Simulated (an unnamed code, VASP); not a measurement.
# BaF2 (Frankdicksonite): VASP beside the unnamed code

Aim: how closely do two programs agree when they are given the same cell, functional and k mesh? The cell is taken from a series of runs on this material, whose earlier steps may have relaxed, scaled, displaced or heated it; both programs get it as it stands.

Main program and level: unnamed code; plane waves, with VASP 6.6.1 beside it; PBE.

### 1. Starting point

It takes space group Fm-3m (No. 225, cubic). Conventional cell: a = 6.246 Å, b = 6.246 Å, c = 6.246 Å, α = 90.00°, β = 90.00°, γ = 90.00°. Ba has 8 F at 2.70 Å nearest. Nearest to F lie 4 Ba at 2.70 Å. Farther neighbours and most contacts between anions are not listed.

Structure file:

```xyz
3
Lattice="0.0000 3.1232 3.1232 3.1232 0.0000 3.1232 3.1232 3.1232 0.0000" Properties=species:S:1:pos:R:3 pbc="T T T"
Ba    0.0000    0.0000    0.0000
F     1.5616    1.5616    1.5616
F     4.6848    4.6848    4.6848
```

### 2. VASP: zone-centre phonons, PBE

Second derivatives magnify differences that forces hide, and they need a tight electronic threshold.

Lines of VASP's logs that name or quote its potential files are left out.

Contents of INCAR:

```
SYSTEM = BaF2
PREC = Accurate
ENCUT = 600
EDIFF = 1E-08
NELM = 120
ISMEAR = 0
SIGMA = 0.01
LREAL = .FALSE.
ALGO = Normal
GGA = PE
NBANDS = 18
LORBIT = 11
LWAVE = .FALSE.
LCHARG = .FALSE.
ISIF = 2
IBRION = 8
LASPH = .TRUE.
GGA_COMPAT = .FALSE.
EFERMI = MIDGAP
KPAR = 2
```

Contents of POSCAR:

```
BaF2
1.0
    0.0000000000      3.1231927543      3.1231927543
    3.1231927543      0.0000000000      3.1231927543
    3.1231927543      3.1231927543      0.0000000000
Ba F
1 2
Direct
    0.0000000000      0.0000000000      0.0000000000
    0.2500000000      0.2500000000      0.2500000000
    0.7500000000      0.7500000000      0.7500000000
```

Contents of KPOINTS:

```
Automatic mesh
0
Gamma
6 6 6
0 0 0
```

The projector-augmented-wave data sets are Ba_sv and F (PBE family, release 64).

Launch:

```bash
$ mpirun -np 2 vasp_std
```

Numbers of over 12 decimals in the logs are rounded to 6 here.

Log:

```text
[banner, memory and clock lines left out]
running    2 mpi-ranks, on    1 nodes
 distrk:  each k-point on    1 cores,    2 groups
 distr:  one band on    1 cores,    1 groups

 POSCAR found type information on POSCAR BaF
 POSCAR found :  2 types and       3 ions
 LDA part: xc-table for (Slater+PW92), standard interpolation
 POSCAR, INCAR and KPOINTS ok, starting setup
 FFT: planning ... GRIDC
 FFT: planning ... GRID_SOFT
 FFT: planning ... GRID
 WAVECAR not read
 entering main loop
       N       E                     dE             d eps       ncg     rms          rms(c)
DAV:   1     0.164068058797E+03    0.16407E+03   -0.14226E+04   576   0.140E+03
DAV:   2    -0.110045865807E+02   -0.17507E+03   -0.17046E+03   744   0.284E+02
DAV:   3    -0.187834203035E+02   -0.77788E+01   -0.77581E+01   726   0.630E+01
DAV:   4    -0.189030147627E+02   -0.11959E+00   -0.11953E+00   794   0.712E+00
DAV:   5    -0.189055310068E+02   -0.25162E-02   -0.25158E-02   674   0.741E-01    0.847E+00
DAV:   6    -0.171076344868E+02    0.17979E+01   -0.82525E+00   604   0.222E+01    0.414E+00
DAV:   7    -0.171005060133E+02    0.71285E-02   -0.30781E-01   628   0.441E+00    0.212E+00
DAV:   8    -0.171180707570E+02   -0.17565E-01   -0.65085E-02   644   0.283E+00    0.290E-01
DAV:   9    -0.171252677957E+02   -0.71970E-02   -0.11736E-02   686   0.773E-01    0.139E-01
DAV:  10    -0.171283490670E+02   -0.30813E-02   -0.35393E-03   598   0.412E-01    0.430E-02
DAV:  11    -0.171283398602E+02    0.92067E-05   -0.28272E-04   746   0.131E-01    0.222E-02
DAV:  12    -0.171283576160E+02   -0.17756E-04   -0.64527E-05   602   0.572E-02    0.271E-03
DAV:  13    -0.171283580165E+02   -0.40051E-06   -0.11006E-06   734   0.812E-03    0.168E-03
DAV:  14    -0.171283586160E+02   -0.59945E-06   -0.24804E-07   602   0.389E-03    0.501E-04
DAV:  15    -0.171283585900E+02    0.25993E-07   -0.10539E-08   722   0.836E-04    0.302E-04
DAV:  16    -0.171283585828E+02    0.71643E-08   -0.17507E-09   450   0.387E-04
   1 F= -.17128359E+02 E0= -.17128359E+02  d E =0.000000E+00
 Linear response reoptimize wavefunctions to high precision
DAV:   1    -0.171283585832E+02   -0.33265E-09   -0.26183E-10   458   0.138E-04
DAV:   2    -0.171283585832E+02   -0.62755E-10   -0.18002E-11   316   0.305E-05
 Linear response DOF=           2
 Linear response progress:
  Degree of freedom:   1/  2
       N       E                     dE             d eps       ncg     rms          rms(c)
RMM:   1    -0.191317986477E+00   -0.19132E+00    0.11249E-01  2143   0.201E+00
RMM:   2    -0.198962626273E+00   -0.76446E-02   -0.25163E-02  1796   0.469E-01    0.893E-02
RMM:   3    -0.199770041331E+00   -0.80742E-03   -0.13060E-03  2127   0.129E-01    0.621E-02
RMM:   4    -0.200427659653E+00   -0.65762E-03   -0.14987E-04  1947   0.831E-02    0.981E-03
RMM:   5    -0.200524522091E+00   -0.96862E-04   -0.14799E-05  2147   0.149E-02    0.634E-03
RMM:   6    -0.200633935293E+00   -0.10941E-03   -0.15215E-06  2044   0.903E-03    0.113E-03
RMM:   7    -0.200648153077E+00   -0.14218E-04   -0.76161E-07  2166   0.263E-03    0.316E-04
RMM:   8    -0.200642886543E+00    0.52665E-05    0.11355E-06  2233   0.765E-04    0.812E-05
RMM:   9    -0.200644475558E+00   -0.15890E-05   -0.23611E-07  2263   0.234E-04    0.386E-05
RMM:  10    -0.200645058153E+00   -0.58260E-06   -0.12267E-07  2286   0.841E-05    0.891E-06
RMM:  11    -0.200645128859E+00   -0.70706E-07    0.11171E-07  2362   0.285E-05    0.301E-06
RMM:  12    -0.200645151346E+00   -0.22487E-07    0.71944E-08  2186   0.150E-05    0.933E-07
RMM:  13    -0.200645149867E+00    0.14786E-08    0.27104E-08  1972   0.949E-06    0.276E-07
 first order change of Fermi-energy  -0.19114E-04
 force on displaced ion       1 direction 1 :  -3.482   0.000   0.000
 Linear response progress:
  Degree of freedom:   2/  2
       N       E                     dE             d eps       ncg     rms          rms(c)
RMM:   1    -0.538825750377E+00   -0.53883E+00    0.63197E-01  3147   0.456E+00
RMM:   2    -0.536894146046E+00    0.19316E-02   -0.68381E-03  2557   0.571E-01    0.851E-02
RMM:   3    -0.538317048197E+00   -0.14229E-02   -0.89971E-04  2950   0.158E-01    0.472E-02
RMM:   4    -0.540166553015E+00   -0.18495E-02   -0.37916E-04  2660   0.119E-01    0.106E-02
RMM:   5    -0.540196455184E+00   -0.29902E-04   -0.10788E-04  3471   0.318E-02    0.441E-03
RMM:   6    -0.540159141578E+00    0.37314E-04   -0.61936E-06  3389   0.104E-02    0.118E-03
RMM:   7    -0.540164084401E+00   -0.49428E-05   -0.86294E-07  3567   0.384E-03    0.526E-04
RMM:   8    -0.540155098640E+00    0.89858E-05   -0.76345E-09  3666   0.136E-03    0.133E-04
RMM:   9    -0.540155893246E+00   -0.79461E-06   -0.43808E-07  3799   0.564E-04    0.551E-05
RMM:  10    -0.540156068618E+00   -0.17537E-06   -0.33004E-07  3946   0.170E-04    0.196E-05
RMM:  11    -0.540156083501E+00   -0.14883E-07   -0.92163E-08  4002   0.612E-05    0.102E-05
RMM:  12    -0.540156107783E+00   -0.24282E-07   -0.54229E-08  3590   0.337E-05    0.206E-06
RMM:  13    -0.540156073674E+00    0.34108E-07    0.13838E-08  3928   0.185E-05    0.108E-06
RMM:  14    -0.540156072185E+00    0.14895E-08    0.71380E-09  3394   0.139E-05    0.267E-07
 first order change of Fermi-energy  -0.20312E-04
 force on displaced ion       2 direction 1 :  -2.960   0.000   0.000
 Linear response finished
```

OUTCAR, selected parts (step 2):

```text
ion  position               nearest neighbor table
   1  0.000  0.000  0.000-   3 2.70   3 2.70   3 2.70   2 2.70   3 2.70   2 2.70   2 2.70   2 2.70

  LATTYP: Found a face centered cubic cell.
 ALAT       =     6.2463855086

 Subroutine GETGRP returns: Found 48 space group operations
 (whereof 48 operations were pure point group operations)

The static configuration has the point symmetry O_h .

 Found     16 irreducible k-points:

   k-points           NKPTS =     16   k-points in BZ     NKDIM =     16   number of bands    NBANDS=     18

   dimension x,y,z NGX =    36 NGY =   36 NGZ =   36
   dimension x,y,z NGXF=    72 NGYF=   72 NGZF=   72

   ENCUT  =  600.0 eV  44.10 Ry    6.64 a.u.   8.82  8.82  8.82*2*pi/ulx,y,z

   NELECT =      24.0000    total number of electrons

 k-points in reciprocal lattice and weights: Automatic mesh
   0.00000000  0.00000000  0.00000000       0.005
   0.16666667  0.00000000  0.00000000       0.037
   0.33333333  0.00000000  0.00000000       0.037
   0.50000000  0.00000000  0.00000000       0.019
   0.16666667  0.16666667  0.00000000       0.028
   0.33333333  0.16666667  0.00000000       0.111
   0.50000000  0.16666667  0.00000000       0.111
  -0.33333333  0.16666667  0.00000000       0.111
  -0.16666667  0.16666667  0.00000000       0.056
[...]
-0.33333333  0.33333333  0.16666667       0.111
  -0.33333333  0.50000000  0.16666667       0.056

 average (electrostatic) potential at core
       1 -37.2163       2 -77.6122       3 -77.6122

  Total        0.3443205      0.3443205      0.3443205      0.0000000      0.0000000      0.0000000
  in kB        9.0541385      9.0541385      9.0541385      0.0000000      0.0000000      0.0000000
  external PRESSURE =       9.0541385 kB  Pullay stress =       0.0000000 kB

  energy-cutoff  :      600.00
  volume of cell :       60.93
      direct lattice vectors                 reciprocal lattice vectors
     0.000000000  3.123192754  3.123192754    -0.160092585  0.160092585  0.160092585
     3.123192754  0.000000000  3.123192754     0.160092585 -0.160092585  0.160092585
     3.123192754  3.123192754  0.000000000     0.160092585  0.160092585 -0.160092585

 POSITION                                       TOTAL-FORCE (eV/Angst)
 -----------------------------------------------------------------------------------
      0.00000      0.00000      0.00000         0.000000     -0.000000      0.000000
      1.56160      1.56160      1.56160        -0.000000     -0.000000     -0.000000
      4.68479      4.68479      4.68479         0.000000      0.000000      0.000000
 -----------------------------------------------------------------------------------
    total drift:                                0.000000      0.000000      0.000000

 Eigenvectors and eigenvalues of the dynamical matrix
 ----------------------------------------------------

   1 f  =    7.313898 THz    45.954576 2PiTHz  243.965373 cm-1    30.247838 meV
             X         Y         Z           dx          dy          dz
      0.000000  0.000000  0.000000    -0.000000   -0.000000   -0.000000
      1.561596  1.561596  1.561596    -0.208795   -0.675577   -0.000000
      4.684789  4.684789  4.684789     0.208795    0.675577    0.000000

   2 f  =    7.313898 THz    45.954576 2PiTHz  243.965373 cm-1    30.247838 meV
             X         Y         Z           dx          dy          dz
      0.000000  0.000000  0.000000     0.000000    0.000000    0.000000
      1.561596  1.561596  1.561596     0.000000    0.000000   -0.707107
      4.684789  4.684789  4.684789    -0.000000   -0.000000    0.707107

   3 f  =    7.313898 THz    45.954576 2PiTHz  243.965373 cm-1    30.247838 meV
             X         Y         Z           dx          dy          dz
      0.000000  0.000000  0.000000     0.000000   -0.000000   -0.000000
      1.561596  1.561596  1.561596    -0.675577    0.208795   -0.000000
      4.684789  4.684789  4.684789     0.675577   -0.208795   -0.000000

   4 f  =    5.372005 THz    33.753303 2PiTHz  179.190799 cm-1    22.216818 meV
             X         Y         Z           dx          dy          dz
      0.000000  0.000000  0.000000    -0.415269   -0.199054   -0.051771
      1.561596  1.561596  1.561596     0.561501    0.269148    0.070002
      4.684789  4.684789  4.684789     0.561501    0.269148    0.070002

   5 f  =    5.372005 THz    33.753303 2PiTHz  179.190799 cm-1    22.216818 meV
             X         Y         Z           dx          dy          dz
      0.000000  0.000000  0.000000    -0.203054    0.415342    0.031802
      1.561596  1.561596  1.561596     0.274556   -0.561600   -0.043001
      4.684789  4.684789  4.684789     0.274556   -0.561600   -0.043001

   6 f  =    5.372005 THz    33.753303 2PiTHz  179.190799 cm-1    22.216818 meV
             X         Y         Z           dx          dy          dz
      0.000000  0.000000  0.000000    -0.032741   -0.051183    0.459412
      1.561596  1.561596  1.561596     0.044270    0.069206   -0.621188
      4.684789  4.684789  4.684789     0.044270    0.069206   -0.621188

   7 f/i=    0.012856 THz     0.080778 2PiTHz    0.428837 cm-1     0.053169 meV
             X         Y         Z           dx          dy          dz
      0.000000  0.000000  0.000000     0.471758   -0.748802   -0.044598
      1.561596  1.561596  1.561596     0.174449   -0.276896   -0.016492
      4.684789  4.684789  4.684789     0.174449   -0.276896   -0.016492

   8 f/i=    0.012856 THz     0.080778 2PiTHz    0.428837 cm-1     0.053169 meV
             X         Y         Z           dx          dy          dz
      0.000000  0.000000  0.000000    -0.017323    0.041795   -0.884987
      1.561596  1.561596  1.561596    -0.006406    0.015455   -0.327255
      4.684789  4.684789  4.684789    -0.006406    0.015455   -0.327255

   9 f/i=    0.012856 THz     0.080778 2PiTHz    0.428837 cm-1     0.053169 meV
             X         Y         Z           dx          dy          dz
      0.000000  0.000000  0.000000     0.749929    0.472015    0.007612
      1.561596  1.561596  1.561596     0.277312    0.174544    0.002815
      4.684789  4.684789  4.684789     0.277312    0.174544    0.002815

 ELASTIC MODULI CONTR FROM IONIC RELAXATION (kBar)
 Direction    XX          YY          ZZ          XY          YZ          ZX
 --------------------------------------------------------------------------------
 XX          -0.0000     -0.0000     -0.0000     -0.0000      0.0000     -0.0000
 YY          -0.0000     -0.0000     -0.0000     -0.0000     -0.0000     -0.0000
 ZZ          -0.0000     -0.0000     -0.0000      0.0000     -0.0000     -0.0000
 XY          -0.0000     -0.0000      0.0000    -94.9253      0.0000     -0.0000
 YZ           0.0000     -0.0000     -0.0000      0.0000    -94.9253     -0.0000
 ZX          -0.0000     -0.0000     -0.0000     -0.0000     -0.0000    -94.9253
 --------------------------------------------------------------------------------
```

Harder data sets than Ba_sv exist (the GW ones), and pressures, volumes and forces can shift noticeably with them.

(Continued in part 2 of 2.)

[Lines on the potential files, build, host, timing and source positions are cut from VASP's logs without a mark.]

[Logs are printed without paths, hosts, clocks, repeated set-up lines and the standing remarks that a program may print on its own settings, such as how far it seeks lower states.]

[Hosts, paths, dates, database ids (printed as entryN), source tags and the programs' standing remarks are cut or masked in the printed files.]

[VASP runs that did not converge can be left out without a line of their own.]
